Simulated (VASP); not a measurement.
# LuSi2 (P6/mmm) in VASP: single point with r2SCAN+D3(BJ)

Aim: the single point of LuSi2 with r2SCAN+D3(BJ).

All numbers are computed with VASP 6.6.1; they aren't measurements. Logs are shortened: lines on timing, memory, paths and dates and some standing lists are left out, and cuts for length are marked.

### Step 1. The cell of the first run

The structure is hexagonal, space group P6/mmm (No. 191). The conventional cell has a = 3.750 Å, b = 3.750 Å, c = 4.050 Å, α = 90.00°, β = 90.00°, γ = 120.00°. Within 4.1 Å of Lu (site symmetry 6/mmm) lie 12 Si at 2.96 Å and 8 Lu at 3.75 to 4.05 Å. Si (site symmetry -6m2) has 3 Si at 2.17 Å and 6 Lu at 2.96 Å within 3.0 Å.

### Step 2. Single point, r2SCAN+D3(BJ)

The input, POSCAR:

```
LuSi2
1.0
    3.7500000000      0.0000000000      0.0000000000
   -1.8750000000      3.2475950000      0.0000000000
    0.0000000000      0.0000000000      4.0500000000
Lu Si
1 2
Direct
    0.0000000000      0.0000000000      0.0000000000
    0.3333333333      0.6666666667      0.5000000000
    0.6666666667      0.3333333333      0.5000000000
```

The input, INCAR.step1:

```
PREC     = Accurate       # precision mode
ENCUT    = 660            # plane-wave cutoff, eV
ISMEAR   = 1              # smearing method
SIGMA    = 0.2            # smearing width, eV
LREAL    = False          # projectors in reciprocal space
LASPH    = True           # aspherical terms in the spheres
NELM     = 120            # most SCF steps
NBANDS   = 24             # bands
GGA      = PE             # functional
ALGO     = Normal         # electronic algorithm
EDIFF    = 1E-5           # SCF threshold, eV
LWAVE    = True           # write WAVECAR
LCHARG   = False          # write CHGCAR
GGA_COMPAT= False
```

The input, INCAR.step2:

```
PREC     = Accurate       # precision mode
ENCUT    = 660            # plane-wave cutoff, eV
EDIFF    = 1E-6           # SCF threshold, eV
ISMEAR   = 1              # smearing method
SIGMA    = 0.2            # smearing width, eV
LREAL    = False          # projectors in reciprocal space
LASPH    = True           # aspherical terms in the spheres
NELM     = 120            # most SCF steps
ALGO     = Normal         # electronic algorithm
ISIF     = 2              # what is computed and relaxed
LWAVE    = False          # write WAVECAR
LCHARG   = True           # write CHGCAR
METAGGA  = R2SCAN         # meta-GGA
LMIXTAU  = True         
IVDW     = 12             # dispersion correction
VDW_S6   = 1.0          
VDW_S8   = 0.78981345   
VDW_A1   = 0.49484001   
VDW_A2   = 5.73083694   
LELF     = True           # ELF
LVHAR    = True         
NBANDS   = 24             # bands
ISTART   = 1            
GGA_COMPAT= False
```

The input, KPOINTS:

```
regular mesh
0
Gamma
  7 7 5
```

Potentials or basis: VASP PAW PBE potentials, release 64 (Lu, Si).

Launch:

```sh
$ cat potpaw_PBE.64/Lu/POTCAR potpaw_PBE.64/Si/POTCAR > POTCAR
$ cp INCAR.step1 INCAR
$ mpirun -np 1 vasp_std > vasp.out
$ cp INCAR.step2 INCAR
$ mpirun -np 1 vasp_std > vasp.out
```

OUTCAR:

```text
PREC = Accurate
   ENCUT = 660
   EDIFF = 1E-6
   ISMEAR = 1
   LREAL = False
   LASPH = True
   NELM = 120
   ISIF = 2
   METAGGA = R2SCAN
   IVDW = 12
   ISTART = 1
 IVDW          = 12

 ion  position               nearest neighbor table
   1  0.000  0.000  0.000-   2 2.96   2 2.96   3 2.96   3 2.96   2 2.96   3 2.96   2 2.96   3 2.96
                             3 2.96   3 2.96   2 2.96   2 2.96
   2  0.333  0.667  0.500-   3 2.17   3 2.17   3 2.17   1 2.96   1 2.96   1 2.96   1 2.96   1 2.96
                             1 2.96
   3  0.667  0.333  0.500-   2 2.17   2 2.17   2 2.17   1 2.96   1 2.96   1 2.96   1 2.96   1 2.96
                             1 2.96

  LATTYP: Found a hexagonal cell.
 ALAT       =     3.7500000000
 C/A-ratio  =     1.0800000000

  Lattice vectors:

 A1 = (   3.7500000000,   0.0000000000,   0.0000000000)
 A2 = (  -1.8750000000,   3.2475950000,   0.0000000000)
 A3 = (   0.0000000000,   0.0000000000,   4.0500000000)

Analysis of symmetry for initial positions (statically):
=====================================================================
 Subroutine PRICEL returns:
 Original cell was already a primitive cell.

 Routine SETGRP: Setting up the symmetry group for a
 hexagonal supercell.

 Subroutine GETGRP returns: Found 24 space group operations
 (whereof 24 operations were pure point group operations)
 out of a pool of 24 trial point group operations.

The static configuration has the point symmetry D_6h.

Analysis of symmetry for dynamics (positions and initial velocities):
=====================================================================
 Subroutine PRICEL returns:
 Original cell was already a primitive cell.

 Routine SETGRP: Setting up the symmetry group for a
 hexagonal supercell.

 Subroutine GETGRP returns: Found 24 space group operations
 (whereof 24 operations were pure point group operations)
 out of a pool of 24 trial point group operations.

The dynamic configuration has the point symmetry D_6h.

 Subroutine INISYM returns: Found 24 space group operations
 (whereof 24 operations are pure point group operations),
 and found     1 'primitive' translations

----------------------------------------------------------------------------------------

                                     Primitive cell

  volume of cell :      49.3228

  direct lattice vectors                    reciprocal lattice vectors
     3.750000000  0.000000000  0.000000000     0.266666667  0.153960084  0.000000000
    -1.875000000  3.247595000  0.000000000     0.000000000  0.307920169  0.000000000
     0.000000000  0.000000000  4.050000000     0.000000000  0.000000000  0.246913580

  length of vectors
     3.750000000  3.749999771  4.050000000     0.307920150  0.307920169  0.246913580

  position of ions in fractional coordinates (direct lattice)
     0.000000000  0.000000000  0.000000000
     0.333333333  0.666666667  0.500000000
     0.666666667  0.333333333  0.500000000

  ion indices of the primitive-cell ions
   primitive index   ion index
                 1           1
                 2           2
                 3           3

----------------------------------------------------------------------------------------

 KPOINTS: regular mesh

Automatic generation of k-mesh.
 Grid dimensions read from file:
 generate k-points for:    7    7    5

 Generating k-lattice:

  Cartesian coordinates                     Fractional coordinates (reciprocal lattice)
     0.038095238  0.021994298  0.000000000     0.142857143  0.000000000  0.000000000
     0.000000000  0.043988596  0.000000000     0.000000000  0.142857143  0.000000000
     0.000000000  0.000000000  0.049382716     0.000000000  0.000000000  0.200000000

  Length of vectors
     0.043988593  0.043988596  0.049382716

  Shift w.r.t. Gamma in fractional coordinates (k-lattice)
     0.000000000  0.000000000  0.000000000

 Subroutine IBZKPT returns following result:
 ===========================================

 Found     24 irreducible k-points:

 Following reciprocal coordinates:
            Coordinates               Weight
  0.000000  0.000000  0.000000      1.000000
  0.142857  0.000000  0.000000      6.000000
  0.285714 -0.000000  0.000000      6.000000
  0.428571  0.000000  0.000000      6.000000
  0.142857  0.142857  0.000000      6.000000
  0.285714  0.142857  0.000000     12.000000
[... 16 lines left out ...]
  0.428571  0.142857  0.400000     12.000000
  0.285714  0.285714  0.400000     12.000000
   k-points           NKPTS =     24   k-points in BZ     NKDIM =     24   number of bands    NBANDS=     24
   number of dos      NEDOS =    301   number of ions     NIONS =      3
   total plane-waves  NPLWV =  36864
   dimension x,y,z NGX =    32 NGY =   32 NGZ =   36
   dimension x,y,z NGXF=    64 NGYF=   64 NGZF=   72
   ions per type =               1   2
   NGX,Y,Z   is equivalent  to a cutoff of  14.19, 14.19, 14.78 a.u.
   NGXF,Y,Z  is equivalent  to a cutoff of  28.37, 28.37, 29.55 a.u.
 SYSTEM =  unknown system
   PREC   = accura    normal or accurate (medium, high low for compatibility)
   ISTART =      1    job   : 0-new  1-cont  2-samecut
   ICHARG =      0    charge: 1-file 2-atom 10-const
   ISPIN  =      1    spin polarized calculation?
   LNONCOLLINEAR =      F non collinear calculations
   LSORBIT =      F    spin-orbit coupling
   LASPH  =      T    aspherical Exc in radial PAW
   ENCUT  =  660.0 eV  48.51 Ry    6.96 a.u.   7.86  7.86  8.48*2*pi/ulx,y,z
   NELM   =    120;   NELMIN=  2; NELMDL=  0     # of ELM steps
   EDIFF  = 0.1E-05   stopping-criterion for ELM
   LREAL  =      F    real-space projection
   EDIFFG = 0.1E-04   stopping-criterion for IOM
   NSW    =      0    number of steps for IOM
   IBRION =     -1    ionic relax: 0-MD 1-quasi-New 2-CG
   NFREE  =      0    steps in history (QN), initial steepest desc. (CG)
   ISIF   =      2    stress and relaxation
   ISYM   =      2    0-nonsym 1-usesym 2-fastsym
   POTIM  = 0.5000    time-step for ionic-motion
   TEBEG  =    0.0;   TEEND  =   0.0 temperature during run
   PSTRESS=    0.0 pullay stress
   NELECT =      33.0000    total number of electrons
   NUPDOWN=      -1.0000    fix difference up-down
   EMIN   =  10.00;   EMAX   =-10.00  energy-range for DOS
   EFERMI =   0.00;   METHOD = LEGACY
   ISMEAR =     1;   SIGMA  =   0.20  broadening in eV -4-tet -1-fermi 0-gaus
   EFERMI_NEDOS =   21; number of points for ismear=-14 and -15
   IALGO  =     38    algorithm
   IMIX   =      4    mixing-type and parameters
     AMIX     =   0.40;   BMIX     =  1.00
     AMIX_MAG =   1.60;   BMIX_MAG =  1.00
  volume/ion in A,a.u.               =      16.44       110.95
  Fermi-wavevector in a.u.,A,eV,Ry     =   1.431847  2.705799 27.894490  2.050187
  Thomas-Fermi vector in A             =   2.551539
   LORBIT       =      0    0 simple, 1 ext, 2 COOP (PROOUT), +10 PAW based schemes
   METAGGA = R2SCAN    functional components
   LHFCALC =     F    Hartree Fock is set to
   AEXX    =    0.0000 exact exchange contribution
   IVDW    =    12    specifies the selected vdW correction
   LEPSILON=     F    determine dielectric tensor
   LRPA    =     F    only Hartree local field effects (RPA)
 non-spin polarized calculation
 Methfessel and Paxton  Order N= 1 SIGMA  =   0.20
  energy-cutoff  :      660.00
  volume of cell :       49.32
 maximum number of plane-waves:      1914
 NGX is ok and might be reduce to    32
   NGX = 15   NGY = 15   NGZ = 17

 number of electron      32.9999993 magnetization

 Free energy of the ion-electron system (eV)
  ---------------------------------------------------
  ext. energy  EPLUGINS =         0.00000000
  ---------------------------------------------------
  free energy    TOTEN  =       -56.38213252 eV

  energy without entropy =      -56.37847475  energy(sigma->0) =      -56.38091326

 E-fermi :   8.0365     XC(G=0): -12.4317

 val. band max:        8.0108091770   @ k =   0.1429   0.0000   0.4000
 cond. band min:       8.0718121952   @ k =   0.2857  -0.0000   0.2000
 fundamental gap:      0.0610030182
 Fermi energy:         8.0364879482

 k-point     1 :       0.0000    0.0000    0.0000
  band No.  band energies     occupation
      1     -50.2516      2.00000
      2     -20.3478      2.00000
      3     -20.2309      2.00000
      4     -20.2309      2.00000
      5      -6.4912      2.00000
      6       2.3090      2.00000
[... 16 lines left out ...]
     23      11.9584     -0.00000
     24      12.4412      0.00000

 k-point     2 :       0.1429    0.0000    0.0000
  band No.  band energies     occupation
      1     -50.2503      2.00000
      2     -20.3412      2.00000
      3     -20.2707      2.00000
      4     -20.2398      2.00000
      5      -6.1740      2.00000
      6       2.2647      2.00000
[... 16 lines left out ...]
     23      12.5420      0.00000
     24      13.3337      0.00000

 k-point     3 :       0.2857   -0.0000    0.0000
  band No.  band energies     occupation
      1     -50.2473      2.00000
      2     -20.3586      2.00000
      3     -20.3263      2.00000
      4     -20.2598      2.00000
      5      -5.2593      2.00000
      6       0.3781      2.00000
[... 16 lines left out ...]
     23      14.0805      0.00000
     24      14.1498      0.00000
[... 514 lines left out ...]
 k-point    23 :       0.4286    0.1429    0.4000
  band No.  band energies     occupation
      1     -50.2430      2.00000
      2     -20.4076      2.00000
      3     -20.3818      2.00000
      4     -20.2936      2.00000
      5      -3.3247      2.00000
      6      -1.5524      2.00000
[... 16 lines left out ...]
     23      13.7750      0.00000
     24      15.7389      0.00000

 k-point    24 :       0.2857    0.2857    0.4000
  band No.  band energies     occupation
      1     -50.2428      2.00000
      2     -20.3816      2.00000
      3     -20.3791      2.00000
      4     -20.3305      2.00000
      5      -3.0853      2.00000
      6      -1.6671      2.00000
[... 16 lines left out ...]
     23      13.3713      0.00000
     24      15.3706      0.00000

------------------------ aborting loop because EDIFF is reached ----------------------------------------

 Edisp (eV)   -0.65096

 E8    (eV) :    -0.2364

  FORCE on cell =-STRESS in cart. coord.  units (eV):
  Direction    XX          YY          ZZ          XY          YZ          ZX
  --------------------------------------------------------------------------------------
  -------------------------------------------------------------------------------------
  Total       6.75415     6.75415    -0.96674     0.00000    -0.00000    -0.00000
  in kB     219.39834   219.39831   -31.40306     0.00000    -0.00000    -0.00000
  external pressure =      135.80 kB  Pullay stress =        0.00 kB

 VOLUME and BASIS-vectors are now :
 -----------------------------------------------------------------------------
  energy-cutoff  :      660.00
  volume of cell :       49.32
      direct lattice vectors                 reciprocal lattice vectors
     3.750000000  0.000000000  0.000000000     0.266666667  0.153960084  0.000000000
    -1.875000000  3.247595000  0.000000000     0.000000000  0.307920169  0.000000000
     0.000000000  0.000000000  4.050000000     0.000000000  0.000000000  0.246913580

 POSITION                                       TOTAL-FORCE (eV/Angst)
 -----------------------------------------------------------------------------------
      0.00000      0.00000      0.00000        -0.000000      0.000000      0.000000
     -0.00000      2.16506      2.02500         0.000000      0.000000      0.000000
      1.87500      1.08253      2.02500        -0.000000     -0.000000     -0.000000
 -----------------------------------------------------------------------------------
    total drift:                                0.000000     -0.000000      0.000000

  FREE ENERGIE OF THE ION-ELECTRON SYSTEM (eV)
  ---------------------------------------------------
  free  energy   TOTEN  =       -57.0330939329 eV

  energy  without entropy=      -57.0294361646  energy(sigma->0) =      -57.03187468
```

Run time: 2.6 min. Hardware: 1 thread of Intel Xeon (Emerald Rapids), shared host; peak memory 0.24 GiB.

Results:

* Free energy: -57.0331 eV
* Pressure: 13.6 GPa
* Band gap on the k mesh: zero (an odd number of electrons rules out a gap without spin polarisation)
* Dispersion energy per atom: -0.217 eV

Stress tensor (GPa, compression positive):
```
21.94  0.00  0.00
 0.00 21.94  0.00
 0.00  0.00 -3.14
```

Levels at points of the mesh, in eV from the Fermi level:
```tsv
k point	band 13	band 14	band 15	band 16	band 17	band 18	band 19	band 20
(0.00, 0.00, 0.00)	-3.89	-3.88	-3.88	-2.59	0.64	1.03	1.03	2.98
```

Caveat: the stress differs along the axes, from -3 to 22 GPa; the PAW data sets were made with another functional, which shifts forces and pressure a little; spin-orbit coupling is left out, which moves the levels of the heavy elements; an odd number of electrons without spin polarisation forces a metal; a magnetic or distorted state may lie lower.

The gap in the log of VASP goes by the Fermi energy; the results here count the filled bands.